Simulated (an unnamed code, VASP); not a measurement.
# Cross-check of PtS2 between VASP and the unnamed code, part 2 of 2

One calculation is typed for both programs; each brings its own data sets and cutoff. How far apart do they land?

VASP 6.6.1 and the unnamed code.

So far. Step 2 (unnamed code: single point, LDA): The run ends at a pressure of 3.61 GPa, with forces up to 0.81 eV/Å.

### Step 5. VASP: band structure, LDA (continued)

Level of this step: LDA; plane waves and PAW (Pt, S) (VASP).

Numbers of over 12 decimals in the logs are rounded to 6 here.

From OUTCAR (step 5):

```text
  Total        3.9921326      3.9921326      2.7394966     -0.0000000      0.0000000      0.0000000
  in kB      121.6172626    121.6172626     83.4566649     -0.0000000      0.0000000      0.0000000
  external PRESSURE =     108.8970634 kB  Pullay stress =       0.0000000 kB

 POSITION                                       TOTAL-FORCE (eV/Angst)
 -----------------------------------------------------------------------------------
      0.00000      0.00000      0.00000        -0.000000      0.000000      0.000000
     -0.00000      2.01802      1.12835         0.000000      0.000000      1.466791
      1.74766      1.00901      3.84235        -0.000000     -0.000000     -1.466791
 -----------------------------------------------------------------------------------
    total drift:                                0.000000     -0.000000     -0.000000

  FREE ENERGIE OF THE ION-ELECTRON SYSTEM (eV)
  ---------------------------------------------------
  free  energy   TOTEN  =       -18.0252932491 eV

  energy  without entropy=      -18.0252837317  energy(sigma->0) =      -18.02528849

[... 3 further parts left out ...]
[key lines of the parts left out:]
E-fermi :   7.6402
```

Spin-orbit coupling is off here; with elements this heavy it splits and shifts levels by tenths of an eV or more.

### Step 6. The unnamed code: band structure, LDA

The same cell, functional (in two slightly different forms), mesh and smearing now go to the unnamed code, which takes its cutoff from its data sets.

The cell is taken from a series of VASP runs on this material, whose earlier steps may have relaxed, scaled or displaced it; both programs get it as it stands.

input.yaml reads:

```yaml
crystal:
  lattice:
    - [3.4953130487, 0.0, 0.0]
    - [-1.7476565244, 3.0270298944, 0.0]
    - [0.0, 0.0, 4.9706997601]
  atoms:
    - { symbol: Pt, position: [0.0, 0.0, 0.0] }
    - { symbol: S, position: [0.3333333333, 0.6666666667, 0.227] }
    - { symbol: S, position: [0.6666666667, 0.3333333333, 0.773] }
hamiltonian:
  xc: lda
  pseudopotentials: { kind: paw }
kpoints:
  mp_grid: { grid: [8, 8, 5] }
  band_path:
    path:
      - [0.0, 0.0, 0.0]
      - [0.13333, 0.0, 0.0]
      - [0.3, 0.0, 0.0]
      - [0.46667, 0.0, 0.0]
      - [0.46667, 0.06667, 0.0]
      - [0.41111, 0.17778, 0.0]
      - [0.35556, 0.28889, 0.0]
      - [0.28889, 0.28889, 0.0]
      - [0.17778, 0.17778, 0.0]
      - [0.08889, 0.08889, 0.0]
      - [0.06667, 0.06667, 0.0]
      - [0.0, 0.0, 0.03333]
      - [0.0, 0.0, 0.2]
      - [0.0, 0.0, 0.36667]
      - [0.0, 0.0, 0.5]
      - [0.16667, 0.0, 0.5]
      - [0.3, 0.0, 0.5]
      - [0.46667, 0.0, 0.5]
      - [0.46667, 0.06667, 0.5]
      - [0.41111, 0.17778, 0.5]
      - [0.35556, 0.28889, 0.5]
      - [0.28889, 0.28889, 0.5]
      - [0.17778, 0.17778, 0.5]
      - [0.06667, 0.06667, 0.5]
      - [0.5, 0.0, 0.46667]
      - [0.5, 0.0, 0.3]
      - [0.5, 0.0, 0.13333]
      - [0.33333, 0.33333, 0.0]
      - [0.33333, 0.33333, 0.16667]
      - [0.33333, 0.33333, 0.33333]
      - [0.33333, 0.33333, 0.5]
    npoints: 1
scf:
  occupations: { method: fermi_dirac, width: 0.05 }
  n_extra_bands: 7
output:
  forces: true
  stress: true
  eigenvalues: true
```

On the command line:

```
$ dft run input.yaml --threads 2 --pin off --max-ram 4608MiB --backend cpu --events-out ev --progress --plain --runs-dir out
```

Output:

```text
[...]
Crystal: 3 atoms, lattice volume = 52.592 Å³
Basis set: ecut = 420 eV, 1043 PW (Γ)
Bands: 22, of which v1, the nominal top of the filled ones, is band 15 counted from 1 (14 counted from 0)
Symmetry: 12 space group operations
[...]
k-points: 40 of 320
[...]
k-point 0: bands = [... 11 lower, 9.5921, 10.3036, 10.3036, 11.3095, 14.0255, 14.0255, 16.0580, 17.3056, ... 3 higher]
  k-point 1: bands = [... 11 lower, 9.4080, 10.2323, 10.2323, 11.0185, 14.2009, 14.2009, 16.1510, 17.9487, ... 3 higher]
  k-point 2: bands = [... 11 lower, 8.8930, 10.1225, 10.1225, 10.6810, 14.5044, 14.5044, 16.6007, 18.8024, ... 3 higher]
  k-point 39: bands = [... 11 lower, 7.7273, 7.9118, 9.4240, 9.6754, 13.3790, 13.8754, 18.1316, 18.7489, ... 3 higher]
[key lines of the parts left out:]
SCF converged after 7 iterations
Free energy (F): -13985.205022 eV
Fermi energy:    11.920051 eV
P = ⅓ Tr σ = 10.9494 GPa (109.494 kbar)
```

Wall time 2.2 s (2 threads of Arm Neoverse V1, shared host); peak memory 0.39 GiB.

### Step 7. Differences

Both answers:

```tsv
quantity	unnamed code	VASP	difference
pressure (GPa)	10.95	10.89	+0.06
gap over the path points (eV)	0.966	0.976	-0.010
```

Forces (eV/Å; atoms numbered as in POSCAR):

```tsv
atom	unnamed code x, y, z	VASP x, y, z
Pt1	0.000, 0.000, 0.000	0.000, 0.000, 0.000
S2	0.000, 0.000, 1.469	0.000, 0.000, 1.467
S3	0.000, 0.000, -1.469	0.000, 0.000, -1.467
```

Levels at points of the path, from each program's valence-band top (eV; 4 filled, then empty):

```tsv
k (reciprocal lattice)	unnamed code	VASP
0.000 0.000 0.000	-1.87 -1.16 -1.16 -0.15 2.56 2.56 4.59	-1.86 -1.15 -1.15 -0.15 2.57 2.57 4.63
0.133 0.000 0.000	-2.52 -1.23 -1.17 -0.03 1.67 2.39 5.57	-2.50 -1.22 -1.16 -0.03 1.68 2.40 5.61
0.300 0.000 0.000	-3.34 -1.89 -1.87 -1.11 1.64 2.57 5.22	-3.33 -1.88 -1.86 -1.11 1.66 2.57 5.29
0.467 0.000 0.000	-3.47 -3.27 -3.08 -2.34 1.80 2.98 5.49	-3.46 -3.26 -3.08 -2.33 1.82 2.99 5.55
0.467 0.067 0.000	-3.50 -3.42 -3.05 -2.06 1.75 2.71 5.55	-3.49 -3.40 -3.05 -2.05 1.76 2.73 5.61
0.411 0.178 0.000	-3.61 -3.21 -2.47 -1.34 1.41 1.71 5.63	-3.59 -3.20 -2.47 -1.33 1.42 1.72 5.71
0.356 0.289 0.000	-3.88 -2.86 -1.80 -1.33 1.04 1.08 5.60	-3.87 -2.85 -1.79 -1.32 1.05 1.09 5.67
0.289 0.289 0.000	-3.74 -2.90 -2.10 -1.05 0.97 1.33 5.63	-3.73 -2.89 -2.10 -1.05 0.98 1.35 5.70
0.178 0.178 0.000	-3.37 -2.21 -1.90 -0.23 1.28 2.07 6.11	-3.35 -2.20 -1.89 -0.23 1.29 2.08 6.19
0.089 0.089 0.000	-2.66 -1.27 -1.23 0.00 1.70 2.14 5.92	-2.65 -1.26 -1.22 0.00 1.71 2.15 5.96
```

The forces differ by 1.2 meV/Å r.m.s., which is 0.2 % of the r.m.s. force of 0.69 eV/Å (both taken over all components). Among the levels compared at these points, filled levels agree within 17 meV and empty ones within 96 meV. The unnamed code's pressure holds a Pulay correction of 0.03 GPa; VASP's holds none.

### Step 8. What the set-up changes

Further runs change the set-up of one program: the unnamed code's method, potentials or start, or VASP's data sets, cutoff or form of LDA. The table gives the unnamed code less VASP for each quantity, since a change that brings one quantity closer may part another.

```tsv
run	r.m.s. force difference (meV/Å)	pressure (GPa)	gap over the path points (eV)
as above	1.2	0.060	-0.0099
The unnamed code's all-electron LAPW method	1.6	0.083	-0.0054
```

The further unnamed-code run took 26 s on 2 threads of Arm Neoverse V1, shared host.

### Step 9. Results

```yaml
r_m_s_force_difference_single_point_lda: 0.13 % of the r.m.s. force
difference_in_gap_over_the_path_points_band_structure_lda: -0.0099 eV
```

In words: The difference in gap over the path points is -0.0099 eV (band structure, LDA), within the 0.08 eV picked in this series as the mark of a large difference. Band structure, LDA, the unnamed code's all-electron LAPW method: r.m.s. force difference goes from 1.2 to 1.6 meV/Å; the difference in pressure goes from 0.060 to 0.083 GPa; the difference in gap over the path points goes from -0.0099 to -0.0054 eV. Such differences can come from data sets, numerical settings and the points named under the comparisons, not from the functional's error against experiment.

[Lines on the potential files, build, host, timing and source positions are cut from VASP's logs without a mark.]

[Logs are printed without paths, hosts, clocks, repeated set-up lines and the standing remarks that a program may print on its own settings, such as how far it seeks lower states.]

[Hosts, paths, dates, database ids (printed as entryN), source tags and the programs' standing remarks are cut or masked in the printed files.]
